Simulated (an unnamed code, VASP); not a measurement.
# Cu3N in two plane-wave programs, part 2 of 2

One calculation is typed for both programs; each brings its own data sets. How far apart do they land? The cell is taken from a series of runs on this material, whose earlier steps may have relaxed, scaled, displaced or heated it; both programs get it as it stands.

VASP 6.6.1 and the unnamed code.

So far: The structure; the unnamed code: single point, HSE06; VASP: single point, HSE06.

## 3. VASP: single point, HSE06 (continued)

Level of this step: HSE06, no spin polarisation; plane waves and PAW (Cu, N) (VASP).

Numbers of over 12 decimals in the logs are rounded to 6 here.

Parts of OUTCAR (step 3):

```text
ion  position               nearest neighbor table
   1  0.500  0.000  0.000-   4 1.90   4 1.90   2 2.69   3 2.69   2 2.69   2 2.69   3 2.69   3 2.69
                             3 2.69   2 2.69
   2  0.000  0.500  0.000-   4 1.90   4 1.90   1 2.69   3 2.69   1 2.69   3 2.69   3 2.69   3 2.69
                             1 2.69   1 2.69
   3  0.000  0.000  0.500-   4 1.90   4 1.90   1 2.69   1 2.69   2 2.69   2 2.69   2 2.69   2 2.69
                             1 2.69   1 2.69
   4  0.000  0.000  0.000-   1 1.90   2 1.90   3 1.90   3 1.90   2 1.90   1 1.90

  LATTYP: Found a simple cubic cell.
 ALAT       =     3.8070000000

 Subroutine GETGRP returns: Found 48 space group operations
 (whereof 48 operations were pure point group operations)

The static configuration has the point symmetry O_h .

 Found     20 irreducible k-points:

   k-points           NKPTS =     20   k-points in BZ     NKDIM =    216   number of bands    NBANDS=     25

   dimension x,y,z NGX =    28 NGY =   28 NGZ =   28
   dimension x,y,z NGXF=    56 NGYF=   56 NGZF=   56

   ENCUT  =  520.0 eV  38.22 Ry    6.18 a.u.   7.08  7.08  7.08*2*pi/ulx,y,z

   NELECT =      38.0000    total number of electrons

 k-points in reciprocal lattice and weights: Automatic mesh
   0.00000000  0.00000000  0.00000000       0.005
   0.16666667  0.00000000  0.00000000       0.028
   0.33333333  0.00000000  0.00000000       0.028
   0.50000000  0.00000000  0.00000000       0.014
   0.16666667  0.16666667  0.00000000       0.056
   0.33333333  0.16666667  0.00000000       0.111
   0.50000000  0.16666667  0.00000000       0.056
   0.33333333  0.33333333  0.00000000       0.056
   0.50000000  0.33333333  0.00000000       0.056
[...]
0.50000000  0.50000000  0.33333333       0.028
   0.50000000  0.50000000  0.50000000       0.005

  exchange ACFDT corr.  =         0.00000000  see jH, gK, PRB 81, 115126

 average (electrostatic) potential at core
       1 -58.6077       2 -58.6077       3 -58.6077       4 -59.7811

 E-fermi :   4.6252

 k-point     1 :       0.0000    0.0000    0.0000
  band No.  band energies     occupation
    ...
     15       1.3697      2.00000
     16       1.4634      2.00000
     17       1.4634      2.00000
     18       1.4634      2.00000
     19       1.5638      2.00000
     20       6.4664      0.00000
     21      11.0807      0.00000
     22      11.0807      0.00000
     23      12.3067      0.00000
     24      12.3067      0.00000
    ...

 k-point     2 :       0.1667    0.0000    0.0000
  band No.  band energies     occupation
    ...
     15       1.4635      2.00000
     16       1.4924      2.00000
     17       1.6559      2.00000
     18       1.6559      2.00000
     19       1.6830      2.00000
     20       6.7864      0.00000
     21       9.9335      0.00000
     22      11.2624      0.00000
     23      12.4237      0.00000
     24      12.4237      0.00000
    ...

 k-point     3 :       0.3333    0.0000    0.0000
  band No.  band energies     occupation
    ...
     15       1.3884      2.00000
     16       1.4637      2.00000
     17       1.5295      2.00000
     18       2.0837      2.00000
     19       2.0837      2.00000
     20       7.1901      0.00000
     21       8.9863      0.00000
     22      11.8519      0.00000
     23      12.6664      0.00000
     24      12.6664      0.00000
    ...

  Total        0.5453022      0.5453022      0.5453022      0.0000000     -0.0000000      0.0000000
  in kB       15.8343117     15.8343117     15.8343117      0.0000000     -0.0000000      0.0000000
  external PRESSURE =      15.8343117 kB  Pullay stress =       0.0000000 kB

  energy-cutoff  :      520.00
  volume of cell :       55.18
      direct lattice vectors                 reciprocal lattice vectors
     3.807000000  0.000000000  0.000000000     0.262674022  0.000000000  0.000000000
     0.000000000  3.807000000  0.000000000     0.000000000  0.262674022  0.000000000
     0.000000000  0.000000000  3.807000000     0.000000000  0.000000000  0.262674022

 POSITION                                       TOTAL-FORCE (eV/Angst)
 -----------------------------------------------------------------------------------
      1.90350      0.00000      0.00000         0.000000      0.000000      0.000000
      0.00000      1.90350      0.00000         0.000000      0.000000      0.000000
      0.00000      0.00000      1.90350         0.000000      0.000000      0.000000
      0.00000      0.00000      0.00000         0.000000      0.000000      0.000000
 -----------------------------------------------------------------------------------
    total drift:                                0.000015      0.000006     -0.000012

  FREE ENERGIE OF THE ION-ELECTRON SYSTEM (eV)
  ---------------------------------------------------
  free  energy   TOTEN  =       -20.4647403519 eV

  energy  without entropy=      -20.4647403479  energy(sigma->0) =      -20.46474035

 total charge
# of ion       s       p       d       tot
------------------------------------------
    1        0.424   0.375   9.310  10.109
    2        0.424   0.375   9.310  10.109
    3        0.424   0.375   9.310  10.109
    4        1.202   2.536   0.000   3.738
--------------------------------------------------
tot          2.474   3.662  27.929  34.065

[... 3 further parts left out ...]
```

This run has no spin polarisation, so a moment on Cu, if there is one, isn't seen.

## 4. Comparison

Known differences besides the potentials themselves: exact exchange at q = 0 is treated differently, which shows on coarse meshes; VASP keeps PBE cores, the unnamed code makes them for the functional; the data sets hold 62 valence electrons in the unnamed code (on its default PAW (the set named soft_2) files) and 38 in VASP; the cutoff is 420 eV in the unnamed code and 520 eV in VASP; VASP takes a coarser grid for exact exchange (PRECFOCK = Fast). Total energies have different zeros and are not compared.

The two programs side by side:

```
              quantity  unnamed  VASP  difference
gap on the k mesh (eV)   0.932  0.946      -0.013
```

A gap on the mesh is an upper bound, since the band edges may lie between its points.

## 5. Summary of results

| Property | Result |
| --- | --- |
| difference in gap on the k mesh (single point, HSE06) | -0.013 eV |

What this shows: The difference in gap on the k mesh is -0.013 eV (single point, HSE06), within the 0.08 eV picked in this series as the mark of a large difference. The data sets hold unlike numbers of valence electrons (62 in the unnamed code and 38 in VASP), so part of the differences may come from the potentials. Such differences can come from data sets, numerical settings and the points named under the comparisons, not from the functional's error against experiment.

What the underlying runs cost (HSE06, Cu3N, 4 atoms, k-mesh 6×6×6), on shared hosts:

| program | run | cutoff | hardware | wall time |
| --- | --- | --- | --- | --- |
| VASP | SCF | 520 eV | 16 MPI ranks of AMD EPYC 9R45 (Zen 5) | not given |
| unnamed code | SCF and states at listed k-points | 420 eV | 4 threads of Arm Neoverse V1 | 12 min |

[Lines on the potential files, build, host, timing and source positions are cut from VASP's logs without a mark.]

[Logs are printed without paths, hosts, clocks, repeated set-up lines and the standing remarks that a program may print on its own settings, such as how far it seeks lower states.]

[Hosts, paths, dates, database ids (printed as entryN), source tags and the programs' standing remarks are cut or masked in the printed files.]

[VASP runs that did not converge can be left out without a line of their own.]
